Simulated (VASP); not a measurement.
# NbCo2 (Fd-3m) in VASP: notebook

The runs below take NbCo2 through single point, relaxation of cell and atoms, with PBEsol.

Everything below comes from runs of VASP 6.6.1. Logs are shortened: lines on timing, memory, paths and dates and some standing lists are left out, and cuts for length are marked.

## 1. The cell of the first run

It takes space group Fd-3m (No. 227, cubic). The conventional cell has a = 6.776 Å, b = 6.776 Å, c = 6.776 Å, α = 90.00°, β = 90.00°, γ = 90.00°. Within 3.7 Å of Nb (site symmetry -43m) lie 12 Co at 2.81 Å and 4 Nb at 2.93 Å. Within 3.2 Å of Co (site symmetry -3m) lie 6 Co at 2.40 Å and 6 Nb at 2.81 Å.

## 2. Single point, PBEsol (12.96 Å³/atom)

File INCAR:

```
PREC = Accurate ; ENCUT = 520
EDIFF = 1E-7 ; ISMEAR = 0
SIGMA = 0.1 ; LREAL = False
LASPH = True ; NELM = 100
ALGO = Fast ; ISIF = 2
LWAVE = False ; LCHARG = False
GGA = PS ; NBANDS = 40
```

File KPOINTS:

```
regular mesh
0
Gamma
  10 10 10
```

File POSCAR:

```
NbCo2
1.0
    0.0000000000      3.3878252780      3.3878252780
    3.3878252780      0.0000000000      3.3878252780
    3.3878252780      3.3878252780      0.0000000000
Nb Co
2 4
Direct
    0.5000000000      0.5000000000      0.5000000000
    0.7500000000      0.7500000000      0.7500000000
    0.1250000000      0.1250000000      0.1250000000
    0.6250000000      0.1250000000      0.1250000000
    0.1250000000      0.1250000000      0.6250000000
    0.1250000000      0.6250000000      0.1250000000
```

Potentials or basis: VASP PAW PBE potentials, release 64 (Nb_sv, Co).

Run with:

```bash
$ cat potpaw_PBE.64/Nb_sv/POTCAR potpaw_PBE.64/Co/POTCAR > POTCAR
$ mpirun -np 1 vasp_std > vasp.out
```

OUTCAR:

```text
PREC = Accurate
   ENCUT = 520
   EDIFF = 1E-7
   ISMEAR = 0
   LREAL = False
   LASPH = True
   NELM = 100
   ISIF = 2
   GGA = PS

 ion  position               nearest neighbor table
   1  0.500  0.500  0.500-   3 2.81   4 2.81   5 2.81   6 2.81   4 2.81   5 2.81   3 2.81   4 2.81
                             6 2.81   5 2.81   6 2.81   3 2.81   2 2.93   2 2.93   2 2.93   2 2.93
   2  0.750  0.750  0.750-   4 2.81   5 2.81   6 2.81   3 2.81   4 2.81   6 2.81   3 2.81   4 2.81
                             5 2.81   3 2.81   5 2.81   6 2.81   1 2.93   1 2.93   1 2.93   1 2.93
   3  0.125  0.125  0.125-   4 2.40   5 2.40   6 2.40   5 2.40   6 2.40   4 2.40   1 2.81   2 2.81
                             1 2.81   2 2.81   1 2.81   2 2.81
   4  0.625  0.125  0.125-   3 2.40   5 2.40   6 2.40   3 2.40   5 2.40   6 2.40   1 2.81   2 2.81
                             2 2.81   1 2.81   2 2.81   1 2.81
   5  0.125  0.125  0.625-   3 2.40   3 2.40   4 2.40   6 2.40   6 2.40   4 2.40   1 2.81   2 2.81
                             1 2.81   2 2.81   1 2.81   2 2.81
   6  0.125  0.625  0.125-   3 2.40   5 2.40   3 2.40   4 2.40   5 2.40   4 2.40   1 2.81   2 2.81
                             1 2.81   2 2.81   1 2.81   2 2.81

  LATTYP: Found a face centered cubic cell.
 ALAT       =     6.7756505560

  Lattice vectors:

 A1 = (   0.0000000000,   3.3878252780,   3.3878252780)
 A2 = (   3.3878252780,   0.0000000000,   3.3878252780)
 A3 = (   3.3878252780,   3.3878252780,   0.0000000000)

Analysis of symmetry for initial positions (statically):
=====================================================================
 Subroutine PRICEL returns:
 Original cell was already a primitive cell.

 Routine SETGRP: Setting up the symmetry group for a
 face centered cubic supercell.

 Subroutine GETGRP returns: Found 48 space group operations
 (whereof 24 operations were pure point group operations)
 out of a pool of 48 trial point group operations.

The static configuration has the point symmetry T_d .
 The point group associated with its full space group is O_h .

Analysis of symmetry for dynamics (positions and initial velocities):
=====================================================================
 Subroutine PRICEL returns:
 Original cell was already a primitive cell.

 Routine SETGRP: Setting up the symmetry group for a
 face centered cubic supercell.

 Subroutine GETGRP returns: Found 48 space group operations
 (whereof 24 operations were pure point group operations)
 out of a pool of 48 trial point group operations.

The dynamic configuration has the point symmetry T_d .
 The point group associated with its full space group is O_h .

 Subroutine INISYM returns: Found 48 space group operations
 (whereof 24 operations are pure point group operations),
 and found     1 'primitive' translations

----------------------------------------------------------------------------------------

                                     Primitive cell

  volume of cell :      77.7666

  direct lattice vectors                    reciprocal lattice vectors
     0.000000000  3.387825278  3.387825278    -0.147587304  0.147587304  0.147587304
     3.387825278  0.000000000  3.387825278     0.147587304 -0.147587304  0.147587304
     3.387825278  3.387825278  0.000000000     0.147587304  0.147587304 -0.147587304

  length of vectors
     4.791108455  4.791108455  4.791108455     0.255628709  0.255628709  0.255628709

  position of ions in fractional coordinates (direct lattice)
     0.500000000  0.500000000  0.500000000
     0.750000000  0.750000000  0.750000000
     0.125000000  0.125000000  0.125000000
     0.625000000  0.125000000  0.125000000
     0.125000000  0.125000000  0.625000000
     0.125000000  0.625000000  0.125000000

  ion indices of the primitive-cell ions
   primitive index   ion index
                 1           1
                 2           2
                 3           3
                 4           4
                 5           5
                 6           6

----------------------------------------------------------------------------------------

 KPOINTS: regular mesh

Automatic generation of k-mesh.
 Grid dimensions read from file:
 generate k-points for:   10   10   10

 Generating k-lattice:

  Cartesian coordinates                     Fractional coordinates (reciprocal lattice)
    -0.014758730  0.014758730  0.014758730     0.100000000  0.000000000  0.000000000
     0.014758730 -0.014758730  0.014758730     0.000000000  0.100000000  0.000000000
     0.014758730  0.014758730 -0.014758730     0.000000000  0.000000000  0.100000000

  Length of vectors
     0.025562871  0.025562871  0.025562871

  Shift w.r.t. Gamma in fractional coordinates (k-lattice)
     0.000000000  0.000000000  0.000000000

 Subroutine IBZKPT returns following result:
 ===========================================

 Found     47 irreducible k-points:

 Following reciprocal coordinates:
            Coordinates               Weight
  0.000000  0.000000  0.000000      1.000000
  0.100000  0.000000  0.000000      8.000000
  0.200000  0.000000  0.000000      8.000000
  0.300000  0.000000  0.000000      8.000000
  0.400000  0.000000  0.000000      8.000000
  0.500000  0.000000  0.000000      4.000000
[... 16 lines left out ...]
  0.300000  0.300000  0.000000      6.000000
  0.400000  0.300000  0.000000     24.000000
 [... further k-points ...]
   k-points           NKPTS =     47   k-points in BZ     NKDIM =     47   number of bands    NBANDS=     40
   number of dos      NEDOS =    301   number of ions     NIONS =      6
   total plane-waves  NPLWV =  46656
   dimension x,y,z NGX =    36 NGY =   36 NGZ =   36
   dimension x,y,z NGXF=    72 NGYF=   72 NGZF=   72
   ions per type =               2   4
   NGX,Y,Z   is equivalent  to a cutoff of  12.49, 12.49, 12.49 a.u.
   NGXF,Y,Z  is equivalent  to a cutoff of  24.98, 24.98, 24.98 a.u.
 SYSTEM =  unknown system
   PREC   = accura    normal or accurate (medium, high low for compatibility)
   ISTART =      0    job   : 0-new  1-cont  2-samecut
   ICHARG =      2    charge: 1-file 2-atom 10-const
   ISPIN  =      1    spin polarized calculation?
   LNONCOLLINEAR =      F non collinear calculations
   LSORBIT =      F    spin-orbit coupling
   LASPH  =      T    aspherical Exc in radial PAW
   ENCUT  =  520.0 eV  38.22 Ry    6.18 a.u.   8.91  8.91  8.91*2*pi/ulx,y,z
   NELM   =    100;   NELMIN=  2; NELMDL= -5     # of ELM steps
   EDIFF  = 0.1E-06   stopping-criterion for ELM
   LREAL  =      F    real-space projection
   EDIFFG = 0.1E-05   stopping-criterion for IOM
   NSW    =      0    number of steps for IOM
   IBRION =     -1    ionic relax: 0-MD 1-quasi-New 2-CG
   NFREE  =      0    steps in history (QN), initial steepest desc. (CG)
   ISIF   =      2    stress and relaxation
   ISYM   =      2    0-nonsym 1-usesym 2-fastsym
   POTIM  = 0.5000    time-step for ionic-motion
   TEBEG  =    0.0;   TEEND  =   0.0 temperature during run
   PSTRESS=    0.0 pullay stress
   NELECT =      62.0000    total number of electrons
   NUPDOWN=      -1.0000    fix difference up-down
   EMIN   =  10.00;   EMAX   =-10.00  energy-range for DOS
   EFERMI =   0.00;   METHOD = LEGACY
   ISMEAR =     0;   SIGMA  =   0.10  broadening in eV -4-tet -1-fermi 0-gaus
   EFERMI_NEDOS =   21; number of points for ismear=-14 and -15
   IALGO  =     68    algorithm
   IMIX   =      4    mixing-type and parameters
     AMIX     =   0.40;   BMIX     =  1.00
     AMIX_MAG =   1.60;   BMIX_MAG =  1.00
  volume/ion in A,a.u.               =      12.96        87.47
  Fermi-wavevector in a.u.,A,eV,Ry     =   1.518009  2.868621 31.352610  2.304352
  Thomas-Fermi vector in A             =   2.627188
   LORBIT       =      0    0 simple, 1 ext, 2 COOP (PROOUT), +10 PAW based schemes
   GGA     = PS    functional components
   LHFCALC =     F    Hartree Fock is set to
   AEXX    =    0.0000 exact exchange contribution
   IVDW    =     0    specifies the selected vdW correction
   LEPSILON=     F    determine dielectric tensor
   LRPA    =     F    only Hartree local field effects (RPA)
 non-spin polarized calculation
 RMM-DIIS sequential band-by-band and
 Gauss-broadening in eV      SIGMA  =   0.10
  energy-cutoff  :      520.00
  volume of cell :       77.77
 maximum number of plane-waves:      2120
   NGX = 17   NGY = 17   NGZ = 17

 number of electron      62.0000029 magnetization

 Free energy of the ion-electron system (eV)
  ---------------------------------------------------
  ext. energy  EPLUGINS =         0.00000000
  ---------------------------------------------------
  free energy    TOTEN  =       -53.86269228 eV

  energy without entropy =      -53.81192310  energy(sigma->0) =      -53.83730769

 E-fermi :  10.9819     XC(G=0): -13.2949

 val. band max:       10.9810199703   @ k =  -0.4000   0.2000   0.0000
 cond. band min:      10.9856433157   @ k =   0.5000   0.2000   0.0000
 fundamental gap:      0.0046233454
 Fermi energy:        10.9819310210

 k-point     1 :       0.0000    0.0000    0.0000
  band No.  band energies     occupation
      1     -44.0264      2.00000
      2     -43.8701      2.00000
      3     -20.2183      2.00000
      4     -20.2183      2.00000
      5     -20.2183      2.00000
      6     -19.8404      2.00000
[... 32 lines left out ...]
     39      14.2277      0.00000
     40      14.2278      0.00000

 k-point     2 :       0.1000    0.0000    0.0000
  band No.  band energies     occupation
      1     -44.0235      2.00000
      2     -43.8730      2.00000
      3     -20.2223      2.00000
      4     -20.2223      2.00000
      5     -20.2170      2.00000
      6     -19.8427      2.00000
[... 32 lines left out ...]
     39      14.1779      0.00000
     40      14.1779      0.00000

 k-point     3 :       0.2000    0.0000    0.0000
  band No.  band energies     occupation
      1     -44.0154      2.00000
      2     -43.8811      2.00000
      3     -20.2325      2.00000
      4     -20.2325      2.00000
      5     -20.2149      2.00000
      6     -19.8473      2.00000
[... 853 lines left out ...]
  band No.  band energies     occupation
      1     -43.9940      2.00000
      2     -43.9025      2.00000
      3     -20.2746      2.00000
      4     -20.2746      2.00000
      5     -20.1400      2.00000
      6     -19.9258      2.00000
[... 32 lines left out ...]
     39      13.8089      0.00000
     40      14.1024      0.00000

 k-point    24 :       0.4000    0.3000    0.0000
  band No.  band energies     occupation
      1     -43.9828      2.00000
      2     -43.9137      2.00000
      3     -20.2877      2.00000
      4     -20.2836      2.00000
      5     -20.1176      2.00000
      6     -19.9489      2.00000
[... 32 lines left out ...]
     39      13.7258      0.00000
     40      14.2103      0.00000

 [... further k-points ...]
[... 5 lines left out ...]
  --------------------------------------------------------------------------------------
  -------------------------------------------------------------------------------------
  Total       -6.7494020     -6.7494020     -6.7494020      0.0000000      0.0000000      0.0000000
  in kB     -139.0538033   -139.0538033   -139.0538033      0.0000000      0.0000000      0.0000000
  external PRESSURE =    -139.0538033 kB  Pullay stress =       0.0000000 kB

 VOLUME and BASIS-vectors are now :
 -----------------------------------------------------------------------------
  energy-cutoff  :      520.00
  volume of cell :       77.77
      direct lattice vectors                 reciprocal lattice vectors
     0.000000000  3.387825278  3.387825278    -0.147587304  0.147587304  0.147587304
     3.387825278  0.000000000  3.387825278     0.147587304 -0.147587304  0.147587304
     3.387825278  3.387825278  0.000000000     0.147587304  0.147587304 -0.147587304

 POSITION                                       TOTAL-FORCE (eV/Angst)
 -----------------------------------------------------------------------------------
      3.38783      3.38783      3.38783        -0.000000     -0.000000     -0.000000
      5.08174      5.08174      5.08174         0.000000      0.000000      0.000000
      0.84696      0.84696      0.84696        -0.000000      0.000000     -0.000000
      0.84696      2.54087      2.54087        -0.000000      0.000000     -0.000000
      2.54087      2.54087      0.84696        -0.000000      0.000000     -0.000000
      2.54087      0.84696      2.54087        -0.000000      0.000000     -0.000000
 -----------------------------------------------------------------------------------
    total drift:                                0.000000      0.000000      0.000000

  FREE ENERGIE OF THE ION-ELECTRON SYSTEM (eV)
  ---------------------------------------------------
  free  energy   TOTEN  =       -53.8626922784 eV

  energy  without entropy=      -53.8119231007  energy(sigma->0) =      -53.83730769
```

It took 3.3 min on 1 thread of Intel Xeon 6975P-C (Granite Rapids), shared host; peak memory 0.28 GiB.

What came out:

| Item | Value |
| --- | --- |
| Free energy | -53.8627 eV |
| Pressure | -13.9 GPa |
| Band gap on the k mesh | zero (bands 31 and 32 overlap by 0.48 eV) |

Levels at points of the mesh, in eV from the Fermi level:
```tsv
k point	band 28	band 29	band 30	band 31	band 32	band 33	band 34	band 35
(0.00, 0.00, 0.00)	-0.71	-0.60	-0.60	-0.60	0.66	0.66	0.66	0.78
(0.50, 0.00, 0.00)	-0.41	-0.41	-0.34	-0.34	0.34	0.34	0.66	0.66
(0.50, 0.50, 0.00)	-0.59	-0.56	-0.56	-0.30	-0.30	0.61	0.61	1.48
```

Caveat: the cell stands under tension; the PAW data sets were made with another functional, which shifts forces and pressure a little; the run has no spin polarisation.

## 3. Relaxation of cell and atoms, PBEsol

This run uses another cell than the first one, of 12.21 Å³/atom.

File INCAR:

```
  PREC = Accurate
  ENCUT = 600
  EDIFF = 1E-7
  ISMEAR = 0
  SIGMA = 0.1
  LREAL = False
  LASPH = True
  NELM = 80
  ALGO = Fast
  ISIF = 3
  LWAVE = False
  LCHARG = False
  GGA = PS
  IBRION = 2
  NSW = 100
  EDIFFG = -0.005
```

KPOINTS is that of step 2.

Edit POSCAR of step 2 so:

```diff
@@ -2,5 +2,5 @@
 1.0
-    0.0000000000      3.3878252780      3.3878252780
-    3.3878252780      0.0000000000      3.3878252780
-    3.3878252780      3.3878252780      0.0000000000
+    0.0000000000      3.3212666059      3.3212666059
+    3.3212666059      0.0000000000      3.3212666059
+    3.3212666059      3.3212666059      0.0000000000
 Nb Co
```

Potentials or basis: VASP PAW PBE potentials, release 64 (Nb_sv, Co).

Run with:

```bash
$ cat potpaw_PBE.64/Nb_sv/POTCAR potpaw_PBE.64/Co/POTCAR > POTCAR
$ mpirun -np 1 vasp_std > vasp.out
```

Run time: 7.8 min. Hardware: 1 thread of Intel Xeon 6975P-C (Granite Rapids), shared host; peak memory 0.34 GiB.

Results (log left out):

```
Free energy                           : -54.0738 eV
Relaxed volume                        : 12.18 Å³/atom
Relaxed cell                          : a = 4.693 Å, b = 4.693 Å, c = 4.693 Å, α = 60.00°, β = 60.00°, γ = 60.00°
Space group after relaxing (to 0.1 Å) : Fd-3m (No. 227)
Energy gained by relaxing             : 0.1 meV/atom
Ionic steps                           : 3
Pressure after relaxing               : 0.0 GPa
Band gap on the k mesh                : zero (bands 31 and 32 overlap by 0.53 eV)
```

The path:
```tsv
step	energy change (eV)	largest force (eV/Å)	pressure (GPa)	volume (Å³)
1	0.0000	0.0000	-0.59	73.27
2	0.0008	0.0000	1.12	72.80
3	-0.0003	0.0000	0.02	73.11
```

Final structure:
```
CELL_PARAMETERS angstrom
0.00000 3.31877 3.31877
3.31877 0.00000 3.31877
3.31877 3.31877 0.00000
ATOMIC_POSITIONS crystal
Nb 0.50000 0.50000 0.50000
Nb 0.75000 0.75000 0.75000
Co 0.12500 0.12500 0.12500
Co 0.62500 0.12500 0.12500
Co 0.12500 0.12500 0.62500
Co 0.12500 0.62500 0.12500
```

Levels at points of the mesh, in eV from the Fermi level:
```tsv
k point	band 28	band 29	band 30	band 31	band 32	band 33	band 34	band 35
(0.00, 0.00, 0.00)	-0.78	-0.66	-0.66	-0.66	0.74	0.74	0.74	0.85
(0.50, 0.00, 0.00)	-0.44	-0.44	-0.40	-0.40	0.36	0.36	0.68	0.74
(0.50, 0.50, 0.00)	-0.65	-0.62	-0.62	-0.32	-0.32	0.66	0.66	1.58
```

Caveat: the PAW data sets were made with another functional, which shifts forces and pressure a little; the run has no spin polarisation.
